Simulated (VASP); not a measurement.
# Pa (I4/mmm) in VASP: single point with PBE

Aim: the single point of Pa with PBE.

Program: VASP 6.6.1. These are calculated values, not measurements. Logs are shortened: lines on timing, memory, paths and dates and some standing lists are left out, and cuts for length are marked.

## 1. The cell of the first run

The structure is tetragonal, space group I4/mmm (No. 139). Conventional cell: a = 4.228 Å, b = 4.228 Å, c = 3.488 Å, α = 90.00°, β = 90.00°, γ = 90.00°. Pa (site symmetry 4/mmm) has 14 Pa at 3.46 to 4.23 Å within 4.5 Å.

## 2. Single point, PBE (31.18 Å³/atom)

INCAR

```
PREC     = Accurate       # precision mode
ENCUT    = 500            # plane-wave cutoff, eV
EDIFF    = 1E-6           # SCF threshold, eV
ISMEAR   = 0              # smearing method
SIGMA    = 0.1            # smearing width, eV
LREAL    = False          # projectors in reciprocal space
LASPH    = True           # aspherical terms in the spheres
NELM     = 200            # most SCF steps
ALGO     = Normal         # electronic algorithm
ISIF     = 2              # what is computed and relaxed
LWAVE    = False          # write WAVECAR
LCHARG   = False          # write CHGCAR
GGA      = PE             # functional
NBANDS   = 12             # bands
GGA_COMPAT= False        
LMAXMIX  = 6              # l up to which the mixer works
```

KPOINTS

```
Automatic mesh
0
Gamma
  11 11 11
```

POSCAR

```
Pa
1.0
   -2.1140390400      2.1140390400      1.7440148800
    2.1140390400     -2.1140390400      1.7440148800
    2.1140390400      2.1140390400     -1.7440148800
Pa
1
Direct
    0.0000000000      0.0000000000      0.0000000000
```

Potentials or basis: VASP PAW PBE potentials, release 64 (Pa).

Started as:

```
$ cat potpaw_PBE.64/Pa/POTCAR > POTCAR
$ mpirun -np 1 vasp_std > vasp.out
```

OUTCAR:

```text
PREC = Accurate
   ENCUT = 500
   EDIFF = 1E-6
   ISMEAR = 0
   LREAL = False
   LASPH = True
   NELM = 200
   ISIF = 2
   GGA = PE

 ion  position               nearest neighbor table
   1  0.000  0.000  0.000-

  LATTYP: Found a body centered tetragonal cell.
 ALAT       =     4.2280780800
 C/A-ratio  =     0.8249681520

  Lattice vectors:

 A1 = (  -2.1140390400,   2.1140390400,   1.7440148800)
 A2 = (   2.1140390400,  -2.1140390400,   1.7440148800)
 A3 = (   2.1140390400,   2.1140390400,  -1.7440148800)

Analysis of symmetry for initial positions (statically):
=====================================================================
 Subroutine PRICEL returns:
 Original cell was already a primitive cell.

 Routine SETGRP: Setting up the symmetry group for a
 body centered tetragonal supercell.

 Subroutine GETGRP returns: Found 16 space group operations
 (whereof 16 operations were pure point group operations)
 out of a pool of 16 trial point group operations.

The static configuration has the point symmetry D_4h.

Analysis of symmetry for dynamics (positions and initial velocities):
=====================================================================
 Subroutine PRICEL returns:
 Original cell was already a primitive cell.

 Routine SETGRP: Setting up the symmetry group for a
 body centered tetragonal supercell.

 Subroutine GETGRP returns: Found 16 space group operations
 (whereof 16 operations were pure point group operations)
 out of a pool of 16 trial point group operations.

The dynamic configuration has the point symmetry D_4h.

 Subroutine INISYM returns: Found 16 space group operations
 (whereof 16 operations are pure point group operations),
 and found     1 'primitive' translations

----------------------------------------------------------------------------------------

                                     Primitive cell

  volume of cell :      31.1771

  direct lattice vectors                    reciprocal lattice vectors
    -2.114039040  2.114039040  1.744014880     0.000000000  0.236514081  0.286694802
     2.114039040 -2.114039040  1.744014880     0.236514081  0.000000000  0.286694802
     2.114039040  2.114039040 -1.744014880     0.236514081  0.236514081  0.000000000

  length of vectors
     3.461200663  3.461200663  3.461200663     0.371662239  0.371662239  0.334481421

  position of ions in fractional coordinates (direct lattice)
     0.000000000  0.000000000  0.000000000

  ion indices of the primitive-cell ions
   primitive index   ion index
                 1           1

----------------------------------------------------------------------------------------

 KPOINTS: Automatic mesh

Automatic generation of k-mesh.
 Grid dimensions read from file:
 generate k-points for:   11   11   11

 Generating k-lattice:

  Cartesian coordinates                     Fractional coordinates (reciprocal lattice)
     0.000000000  0.021501280  0.026063164     0.090909091  0.000000000 -0.000000000
     0.021501280  0.000000000  0.026063164     0.000000000  0.090909091 -0.000000000
     0.021501280  0.021501280  0.000000000     0.000000000  0.000000000  0.090909091

  Length of vectors
     0.033787476  0.033787476  0.030407402

  Shift w.r.t. Gamma in fractional coordinates (k-lattice)
     0.000000000  0.000000000  0.000000000

 Subroutine IBZKPT returns following result:
 ===========================================

 Found    126 irreducible k-points:

 Following reciprocal coordinates:
            Coordinates               Weight
  0.000000  0.000000  0.000000      1.000000
  0.090909 -0.000000  0.000000      8.000000
  0.181818 -0.000000  0.000000      8.000000
  0.272727 -0.000000  0.000000      8.000000
  0.363636  0.000000 -0.000000      8.000000
  0.454545 -0.000000  0.000000      8.000000
[... 16 lines left out ...]
 -0.272727  0.181818  0.000000     16.000000
 -0.181818  0.181818  0.000000      4.000000
 [... further k-points ...]
   k-points           NKPTS =    126   k-points in BZ     NKDIM =    126   number of bands    NBANDS=     12
   number of dos      NEDOS =    301   number of ions     NIONS =      1
   total plane-waves  NPLWV =  21952
   dimension x,y,z NGX =    28 NGY =   28 NGZ =   28
   dimension x,y,z NGXF=    56 NGYF=   56 NGZF=   56
   ions per type =               1
   NGX,Y,Z   is equivalent  to a cutoff of  13.45, 13.45, 13.45 a.u.
   NGXF,Y,Z  is equivalent  to a cutoff of  26.90, 26.90, 26.90 a.u.
 SYSTEM =  unknown system
   PREC   = accura    normal or accurate (medium, high low for compatibility)
   ISTART =      0    job   : 0-new  1-cont  2-samecut
   ICHARG =      2    charge: 1-file 2-atom 10-const
   ISPIN  =      1    spin polarized calculation?
   LNONCOLLINEAR =      F non collinear calculations
   LSORBIT =      F    spin-orbit coupling
   LASPH  =      T    aspherical Exc in radial PAW
   ENCUT  =  500.0 eV  36.75 Ry    6.06 a.u.   6.31  6.31  6.31*2*pi/ulx,y,z
   NELM   =    200;   NELMIN=  2; NELMDL= -5     # of ELM steps
   EDIFF  = 0.1E-05   stopping-criterion for ELM
   LREAL  =      F    real-space projection
   EDIFFG = 0.1E-04   stopping-criterion for IOM
   NSW    =      0    number of steps for IOM
   IBRION =     -1    ionic relax: 0-MD 1-quasi-New 2-CG
   NFREE  =      0    steps in history (QN), initial steepest desc. (CG)
   ISIF   =      2    stress and relaxation
   ISYM   =      2    0-nonsym 1-usesym 2-fastsym
   POTIM  = 0.5000    time-step for ionic-motion
   TEBEG  =    0.0;   TEEND  =   0.0 temperature during run
   PSTRESS=    0.0 pullay stress
   NELECT =      13.0000    total number of electrons
   NUPDOWN=      -1.0000    fix difference up-down
   EMIN   =  10.00;   EMAX   =-10.00  energy-range for DOS
   EFERMI =   0.00;   METHOD = LEGACY
   ISMEAR =     0;   SIGMA  =   0.10  broadening in eV -4-tet -1-fermi 0-gaus
   EFERMI_NEDOS =   21; number of points for ismear=-14 and -15
   IALGO  =     38    algorithm
   IMIX   =      4    mixing-type and parameters
     AMIX     =   0.40;   BMIX     =  1.00
     AMIX_MAG =   1.60;   BMIX_MAG =  1.00
  volume/ion in A,a.u.               =      31.18       210.39
  Fermi-wavevector in a.u.,A,eV,Ry     =   1.223049  2.311228 20.352262  1.495849
  Thomas-Fermi vector in A             =   2.358174
   LORBIT       =      0    0 simple, 1 ext, 2 COOP (PROOUT), +10 PAW based schemes
   GGA     = PE    functional components
   LHFCALC =     F    Hartree Fock is set to
   AEXX    =    0.0000 exact exchange contribution
   IVDW    =     0    specifies the selected vdW correction
   LEPSILON=     F    determine dielectric tensor
   LRPA    =     F    only Hartree local field effects (RPA)
 non-spin polarized calculation
 Gauss-broadening in eV      SIGMA  =   0.10
  energy-cutoff  :      500.00
  volume of cell :       31.18
 maximum number of plane-waves:       805
 NGX is ok and might be reduce to    28
   NGX = 13   NGY = 13   NGZ = 13

 number of electron      13.0000000 magnetization

 Free energy of the ion-electron system (eV)
  ---------------------------------------------------
  ext. energy  EPLUGINS =         0.00000000
  ---------------------------------------------------
  free energy    TOTEN  =        -9.05620181 eV

  energy without entropy =       -9.03677575  energy(sigma->0) =       -9.04648878

 E-fermi :   9.9269     XC(G=0): -11.0638

 val. band max:        9.9269174615   @ k =  -0.3636  -0.3636   0.0909
 cond. band min:       9.9308450824   @ k =  -0.3636   0.2727  -0.0000
 fundamental gap:      0.0039276209
 Fermi energy:         9.9269271884

 k-point     1 :       0.0000    0.0000    0.0000
  band No.  band energies     occupation
      1     -32.2714      2.00000
      2      -7.6372      2.00000
      3      -7.6372      2.00000
      4      -7.3340      2.00000
      5       5.1829      2.00000
      6       9.7916      1.94433
      7       9.7916      1.94433
      8       9.9713      0.53076
      9      10.4125      0.00000
     10      11.1901      0.00000
     11      11.1901      0.00000
     12      11.8787      0.00000

 k-point     2 :       0.0909   -0.0000    0.0000
  band No.  band energies     occupation
      1     -32.2532      2.00000
      2      -7.7488      2.00000
      3      -7.6935      2.00000
      4      -7.4647      2.00000
      5       5.5946      2.00000
      6       9.6278      1.99998
      7       9.6843      1.99940
      8      10.1154      0.00768
      9      10.3767      0.00000
     10      11.1461      0.00000
     11      11.2238      0.00000
     12      11.5062      0.00000

 k-point     3 :       0.1818   -0.0000    0.0000
  band No.  band energies     occupation
      1     -32.2039      2.00000
      2      -8.2141      2.00000
      3      -7.8407      2.00000
      4      -7.6027      2.00000
      5       6.5881      2.00000
      6       9.3545      2.00000
      7       9.4943      2.00000
      8      10.2847      0.00000
      9      10.3020      0.00000
     10      11.0598      0.00000
     11      11.1769      0.00000
     12      11.2996      0.00000
[... 286 lines left out ...]
 k-point    23 :      -0.2727    0.1818    0.0000
  band No.  band energies     occupation
      1     -32.1877      2.00000
      2      -8.6353      2.00000
      3      -7.6936      2.00000
      4      -7.5874      2.00000
      5       6.9392      2.00000
      6       9.4078      2.00000
      7       9.6841      1.99940
      8      10.4753      0.00000
      9      10.5900      0.00000
     10      11.0203      0.00000
     11      11.1183      0.00000
     12      11.5428      0.00000

 k-point    24 :      -0.1818    0.1818    0.0000
  band No.  band energies     occupation
      1     -32.2229      2.00000
      2      -8.3257      2.00000
      3      -7.6001      2.00000
      4      -7.4697      2.00000
      5       6.2563      2.00000
      6       9.4809      2.00000
      7       9.7778      1.96511
      8      10.4301      0.00000
      9      10.5026      0.00000
     10      11.1596      0.00000
     11      11.1860      0.00000
     12      11.4319      0.00000

 [... further k-points ...]

------------------------ aborting loop because EDIFF is reached ----------------------------------------

  FORCE on cell =-STRESS in cart. coord.  units (eV):
  Direction    XX          YY          ZZ          XY          YZ          ZX
  --------------------------------------------------------------------------------------
  -------------------------------------------------------------------------------------
  Total       -2.6280991     -2.6280991     -3.0312407      0.0000000      0.0000000      0.0000000
  in kB     -135.0566997   -135.0566997   -155.7739445      0.0000000      0.0000000      0.0000000
  external PRESSURE =    -141.9624479 kB  Pullay stress =       0.0000000 kB

 VOLUME and BASIS-vectors are now :
 -----------------------------------------------------------------------------
  energy-cutoff  :      500.00
  volume of cell :       31.18
      direct lattice vectors                 reciprocal lattice vectors
    -2.114039040  2.114039040  1.744014880     0.000000000  0.236514081  0.286694802
     2.114039040 -2.114039040  1.744014880     0.236514081  0.000000000  0.286694802
     2.114039040  2.114039040 -1.744014880     0.236514081  0.236514081  0.000000000

 POSITION                                       TOTAL-FORCE (eV/Angst)
 -----------------------------------------------------------------------------------
      0.00000      0.00000      0.00000         0.000000      0.000000      0.000000
 -----------------------------------------------------------------------------------
    total drift:                               -0.000000     -0.000000      0.000000

  FREE ENERGIE OF THE ION-ELECTRON SYSTEM (eV)
  ---------------------------------------------------
  free  energy   TOTEN  =        -9.0562018080 eV

  energy  without entropy=       -9.0367757473  energy(sigma->0) =       -9.04648878
```

It took 1.8 min on 1 thread of AMD EPYC 7R13, shared host; peak memory 0.18 GiB.

Results:

```
Free energy            : -9.0562 eV
Pressure               : -14.2 GPa
Band gap on the k mesh : zero (an odd number of electrons rules out a gap without spin polarisation)
```

Caveat: the cell stands under tension; spin-orbit coupling is left out, which moves the levels of the heavy elements.
